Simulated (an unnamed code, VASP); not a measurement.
# AlPO4 in two plane-wave programs, part 2 of 2

Wanted: the spread between two codes on one cell, functional and k mesh. The two relaxations start from unlike cells of this crystal (the structure described is the unnamed code's start), so only their ends are compared.

VASP 6.6.1 and the unnamed code.

So far: The structure; VASP: relaxation of cell and atoms, PBE.

## Step 3: unnamed code: relaxation of cell and atoms, PBE

Level of this step: the unnamed code beside VASP: Kohn-Sham DFT, plane waves, PBE (unnamed code).

The unnamed code runs on its default PAW (the set named soft_2) files.

Its own start cell and the same functional, mesh and smearing now go to the unnamed code, which takes its cutoff from its data sets.

Contents of input.yaml:

```yaml
crystal:
  lattice:
    - [4.9438, 0.0, 0.0]
    - [-2.4719, 4.2814563912, 0.0]
    - [0.0, 0.0, 10.9498]
  atoms:
    - { symbol: P, position: [0.5331, 0.5331, 0.0] }
    - { symbol: P, position: [0.0, 0.4669, 0.3333333333] }
    - { symbol: P, position: [0.4669, 0.0, 0.6666666667] }
    - { symbol: Al, position: [0.53354, 0.53354, 0.5] }
    - { symbol: Al, position: [0.0, 0.46646, 0.8333333333] }
    - { symbol: Al, position: [0.46646, 0.0, 0.1666666667] }
    - { symbol: O, position: [0.15808, 0.74259, 0.7171498333] }
    - { symbol: O, position: [0.84192, 0.58451, 0.9495168333] }
    - { symbol: O, position: [0.58451, 0.84192, 0.0504831667] }
    - { symbol: O, position: [0.74259, 0.15808, 0.2828501667] }
    - { symbol: O, position: [0.25741, 0.41549, 0.3838165] }
    - { symbol: O, position: [0.41549, 0.25741, 0.6161835] }
    - { symbol: O, position: [0.1245, 0.70813, 0.2307898333] }
    - { symbol: O, position: [0.8755, 0.58363, 0.4358768333] }
    - { symbol: O, position: [0.58363, 0.8755, 0.5641231667] }
    - { symbol: O, position: [0.70813, 0.1245, 0.7692101667] }
    - { symbol: O, position: [0.29187, 0.41637, 0.8974565] }
    - { symbol: O, position: [0.41637, 0.29187, 0.1025435] }
kpoints:
  mp_grid: { grid: [4, 4, 2] }
scf:
  occupations: { method: fermi_dirac, width: 0.05 }
hamiltonian:
  xc: pbe
output:
  forces: true
  stress: true
relax:
  f_tol: 0.015
  max_steps: 150
  escape_saddle: false
  cell: { stress_tol: 0.1, fix: [] }
```

Started as:

```bash
> dft run input.yaml --threads 8 --pin off --max-ram 12288MiB --backend cpu --events-out ev --progress --plain --runs-dir out
```

Numbers of over 12 decimals in the logs are rounded to 6 here.

Log:

```text
Engine: dft, aarch64-unknown-linux-gnu
Pseudopotentials: kind: paw
Pseudopotential: P, paw, valence charge 5, recommended cutoff 420 eV (normal), P.paw
Pseudopotential: Al, paw, valence charge 3, recommended cutoff 420 eV (normal), Al.paw
Pseudopotential: O, paw, valence charge 6, recommended cutoff 420 eV (normal), O.paw
Functional definition: PBE
  parameter kappa = 0.804
  parameter beta = 0.066725
  exchange = pbe_x(kappa = kappa, mu = beta*pi^2/3)
  correlation = pbe_c(beta = beta)
Crystal: 18 atoms, lattice volume = 231.771 Å³
Basis set: ecut = 420 eV, 4543 PW (Γ), exchange–correlation on 72×72×150 points (8 copies of the dense FFT grid, shifted against one another)
Bands: 66, of which v1, the nominal top of the filled ones, is band 48 counted from 1 (47 counted from 0)
Symmetry: 6 space group operations
Space group: P3221 (ITA 154), of the structure as read, at distance tolerance 6.1e-5 Å
k-points: 8 of 32 (time reversal used)
Non-local potential: P, projectors of the file, l = 0: 2, l = 1: 2, l = 2: 2
Non-local potential: Al, projectors of the file, l = 0: 2, l = 1: 2, l = 2: 1
Non-local potential: O, projectors of the file, l = 0: 2, l = 1: 2, l = 2: 1
PAW form: soft (Blöchl's): semilocal exchange-correlation on the pseudo side does not see the compensation charge
PAW one-centre angular grid: P, 110 points (default); XC on 64 Gauss nodes
PAW one-centre angular grid: Al, 110 points (default); XC on 64 Gauss nodes
PAW one-centre angular grid: O, 110 points (default); XC on 64 Gauss nodes
Initial density: superposition of atomic densities (neutral atoms: chi_scale 0, normalization atom), corrected by the library's trained network
Initial wavefunctions: pseudopotential atomic-orbital guess
Functional: x = pbe(κ = 0.804, μ = 0.219515), c = pbe(β = 0.066725)
SCF iter   1: F=—  HF=-10706.100650 eV  |F-HF|=—  |Δ(HF+E_count)|=         —  Δρ=1.22e-3  dr2=2.04e-3  ethr=1.77e-3  ⟨swp⟩=7.9  Hψ=2879  notcnv=0  defer=39
preconditioner: auto → Resta (q_TF=auto, 2.356 Å⁻¹)  ε∞=3.0  [insulator: Δε(μ)=5.958 eV  Ē_g=17.036 eV  σ=0.050 eV  W_gap=1.00  n_scr=50 (ndim 8)  ℏωp=23.9 eV  f_vac=0.127  D(μ)=0.00/eV (n_scr^D=0)  ε∞_Penn≈3.0]
SCF iter   2: F=—  HF=-10706.104631 eV  |F-HF|=—  |Δ(HF+E_count)|=   3.98e-3  Δρ=6.37e-4  dr2=4.82e-4  ethr=2.13e-6  ⟨swp⟩=2.2  Hψ=1054  notcnv=0  defer=59
SCF iter   3: F=—  HF=-10706.105965 eV  |F-HF|=—  |Δ(HF+E_count)|=   1.33e-3  Δρ=2.77e-4  dr2=1.31e-4  ethr=5.02e-7  ⟨swp⟩=2.1  Hψ=763  notcnv=0  defer=59
SCF iter   4: F=—  HF=-10706.106026 eV  |F-HF|=—  |Δ(HF+E_count)|=   6.06e-5  Δρ=6.29e-5  dr2=8.11e-6  ethr=1.37e-7  ⟨swp⟩=2.0  Hψ=731  notcnv=0  defer=59
SCF iter   5: F=—  HF=-10706.105834 eV  |F-HF|=—  |Δ(HF+E_count)|=   1.92e-4  Δρ=2.24e-5  dr2=8.51e-7  ethr=8.44e-9  ⟨swp⟩=2.0  Hψ=771  notcnv=0  defer=59
SCF iter   6: F=—  HF=-10706.105836 eV  |F-HF|=—  |Δ(HF+E_count)|=   1.28e-6  Δρ=1.53e-5  dr2=4.02e-7  ethr=8.87e-10  ⟨swp⟩=2.0  Hψ=819  notcnv=0  defer=59
SCF iter   7: F=-10706.105836 eV  HF=-10706.105836 eV  |F-HF|=2.67e-8  |Δ(HF+E_count)|=   5.12e-8  Δρ=2.85e-6  dr2=1.18e-8  ethr=1.04e-10  ⟨swp⟩=3.0  Hψ=2076  notcnv=0
SCF 1 converged in 7 iterations: F = -10706.105836 eV  dr2 = 1.18e-8
  greatest PAW one-centre occupation: 0.865 electrons in one spin orbital (limit 2), on the O atom at site 10 (counted from 0), in its partial waves of l = 0
relax step   1: F+E_penalty+E_count = -10706.10583570 eV  Δ(F+E_penalty+E_count) = +0.000e0 eV  max|allowed force component| = 6.876e-1 eV/Å  Δτ_max = 0.0000 Å  P = +7.129 GPa  Ω = 231.771 Å³  (7 SCF iters, dr2 threshold 1.00e-7 eV, accepted)
[...]
relax step   9: F+E_penalty+E_count = -10706.32805187 eV  Δ(F+E_penalty+E_count) = -1.017e-2 eV  max|allowed force component| = 6.444e-3 eV/Å  Δτ_max = 0.0000 Å  P = +0.113 GPa  Ω = 246.135 Å³  stress off target by 1.17e-1 GPa  SCF on the basis re-selected at this cell (its energy is not comparable with the rows above)  (6 SCF iters)
[...]
relax step  10: F+E_penalty+E_count = -10706.32457507 eV  Δ(F+E_penalty+E_count) = +3.477e-3 eV  max|allowed force component| = 2.638e-3 eV/Å  Δτ_max = 0.0110 Å  P = -0.007 GPa  Ω = 247.229 Å³  energy of the carried Pulay correction = -4.034e-3 eV  (7 SCF iters, dr2 threshold 3.43e-8 eV, accepted)
[...]
relax step  11: F+E_penalty+E_count = -10706.32735814 eV  Δ(F+E_penalty+E_count) = -2.783e-3 eV  max|allowed force component| = 2.697e-3 eV/Å  Δτ_max = 0.0000 Å  P = -0.002 GPa  Ω = 247.229 Å³  stress off target by 1.31e-2 GPa  SCF on the basis re-selected at this cell (its energy is not comparable with the rows above)  (4 SCF iters)
basis re-selected at this cell: Δ(F+E_penalty+E_count) = -2.783e-3 eV, ΔP = +0.005 GPa vs the last step (what re-selecting the basis moved, of the pressure what is left beyond the Pulay correction that the steps carried, after the strain that the cell walked since its last selection, with what the two solves' SCF thresholds leave and, on support functions, any second-order correction that the steps lacked; it is no m [...]
SCF converged after 4 iterations
Free energy (F): -10706.327358 eV
Harris-Foulkes:  -10706.327358 eV  (|F-HF|=3.89e-10)
Internal energy: -10706.327358 eV  (E = F + TS)
E sigma→0 (E₀):  -10706.327358 eV
Fermi energy:    4.594453 eV
--- Per-component energies (eV) ---
  E_band       = -497.466727
  E_kinetic    = 2446.204345
  E_local      = -6424.614235  (includes V_loc(G=0)·N_el)
  E_nonlocal   = 696.136078
  E_hartree    = 2334.399851
  E_xc         = -1197.817947
  E_vxc        = -1410.047052  (∫ρ·V_xc dr)
  E_paw        = -5016.863729  (= ΣΔE_a)
  E_vpaw       = -473.976641  (= ΣTr[D̂ρ^β])
  E_aug_tail   = 0.030488  (compensation charges beyond the density's cutoff)
  E_ewald      = -3543.802208
  E_smearing   = -0.000000  (= −TS)
  E_closure    = 0.000000  (closes the sum)
  Σ components = -10706.327358   (vs F -10706.327358, Δ=0.00e0)
--- Forces (eV/Å), atoms counted from 1 ---
  atom   1  P      0.00015074     0.00026109    -0.00000000
  atom   2  P      0.00015074    -0.00026109     0.00000000
  atom   3  P     -0.00030148     0.00000000    -0.00000000
  atom   4  Al    -0.00018207    -0.00031536    -0.00000000
  atom   5  Al    -0.00018207     0.00031536     0.00000000
  atom   6  Al     0.00036415     0.00000000    -0.00000000
  atom   7  O     -0.00041332    -0.00096936     0.00126393
  atom   8  O      0.00104615    -0.00012674    -0.00126393
  atom   9  O     -0.00063283     0.00084262     0.00126393
  atom  10  O     -0.00063283    -0.00084262    -0.00126393
  atom  11  O      0.00104615     0.00012674     0.00126393
  atom  12  O     -0.00041332     0.00096936    -0.00126393
  atom  13  O      0.00118082     0.00243245     0.00007444
  atom  14  O     -0.00269697     0.00019360    -0.00007444
  atom  15  O      0.00151615    -0.00223884     0.00007444
  atom  16  O      0.00151615     0.00223884    -0.00007444
  atom  17  O     -0.00269697    -0.00019360     0.00007444
  atom  18  O      0.00118082    -0.00243245    -0.00007444
  max |Σ_I F_I| component: 2.58e-17 eV/Å
--- Stress (GPa, compression-positive) ---
        0.003709       0.000000      -0.000000
       -0.000000       0.003709      -0.000000
       -0.000000      -0.000000      -0.013145
  P = ⅓ Tr σ = -0.0019 GPa (-0.019 kbar)
--- Relaxed structure (8 steps of the walk, 8 accepted, 3 SCFs on fresh bases) ---
  F+E_penalty+E_count = -10706.32735814 eV   max|allowed force component| = 2.697e-3 eV/Å   (the final SCF, on the basis selected at the relaxed cell)
  cell:  # Å, volume = 247.2288 Å³
    - [5.056384, 0, 0]
    - [-2.528192, 4.378957, 5.766400156542978e-18]
    - [0, 1.4747535105968853e-17, 11.165760]
  atoms:
    - { symbol: P, position: [0.526579, 0.526579, 0] }
    - { symbol: P, position: [-2.8316878801145666e-17, 0.473421, 0.333333] }
    - { symbol: P, position: [0.473421, 0, 0.666667] }
    - { symbol: Al, position: [0.527255, 0.527255, 0.5] }
    - { symbol: Al, position: [-5.69144091950497e-17, 0.472745, 0.833333] }
    - { symbol: Al, position: [0.472745, 0, 0.166667] }
    - { symbol: O, position: [0.169818, 0.752560, 0.721392] }
    - { symbol: O, position: [0.830182, 0.582741, 0.945274] }
    - { symbol: O, position: [0.582741, 0.830182, 0.054726] }
    - { symbol: O, position: [0.752560, 0.169818, 0.278608] }
    - { symbol: O, position: [0.247440, 0.417259, 0.388059] }
    - { symbol: O, position: [0.417259, 0.247440, 0.611941] }
    - { symbol: O, position: [0.136133, 0.719377, 0.234638] }
    - { symbol: O, position: [0.863867, 0.583243, 0.432029] }
    - { symbol: O, position: [0.583243, 0.863867, 0.567971] }
    - { symbol: O, position: [0.719377, 0.136133, 0.765362] }
    - { symbol: O, position: [0.280623, 0.416757, 0.901304] }
    - { symbol: O, position: [0.416757, 0.280623, 0.098696] }
```

The job ended after 16 s (8 threads of Arm Neoverse V2, shared host; peak memory 0.77 GiB).

Reading the cycles: dr2 is the Hartree energy of the density residual (eV), the measure of convergence; HF is the Harris–Foulkes estimate of the energy, which meets the free energy F at convergence.

## Step 4: Differences

Known differences besides the potentials themselves: the cutoff is 420 eV in the unnamed code and 600 eV in VASP; the unnamed code adds a Pulay correction to the stress that steers its cell, VASP none. Total energies have different zeros and are not compared.

Both answers:

```
                                         quantity  unnamed   VASP  difference
                                      volume (Å³)  247.23  246.01     +0.50 %
edge a after relaxation, in the typed setting (Å)   5.056   5.047     +0.18 %
edge c after relaxation, in the typed setting (Å)  11.166  11.151     +0.13 %
```

## Step 5: Summary of results

```yaml
difference_in_volume_relaxation_of_cell_and_atoms_pbe: 0.50 %
```

**Reading.** The difference in volume is 0.50 % (relaxation of cell and atoms, PBE), within the 1.2 % picked in this series as the mark of a large difference, as far as the stopping tolerances let one tell. How closely two codes agree says nothing of how well the functional describes the real material.

[Lines on the potential files, build, host, timing and source positions are cut from VASP's logs without a mark.]

[Logs are printed without paths, hosts, clocks, repeated set-up lines and the standing remarks that a program may print on its own settings, such as how far it seeks lower states.]

[Hosts, paths, dates, database ids (printed as entryN), source tags and the programs' standing remarks are cut or masked in the printed files.]

[VASP runs that did not converge can be left out without a line of their own.]
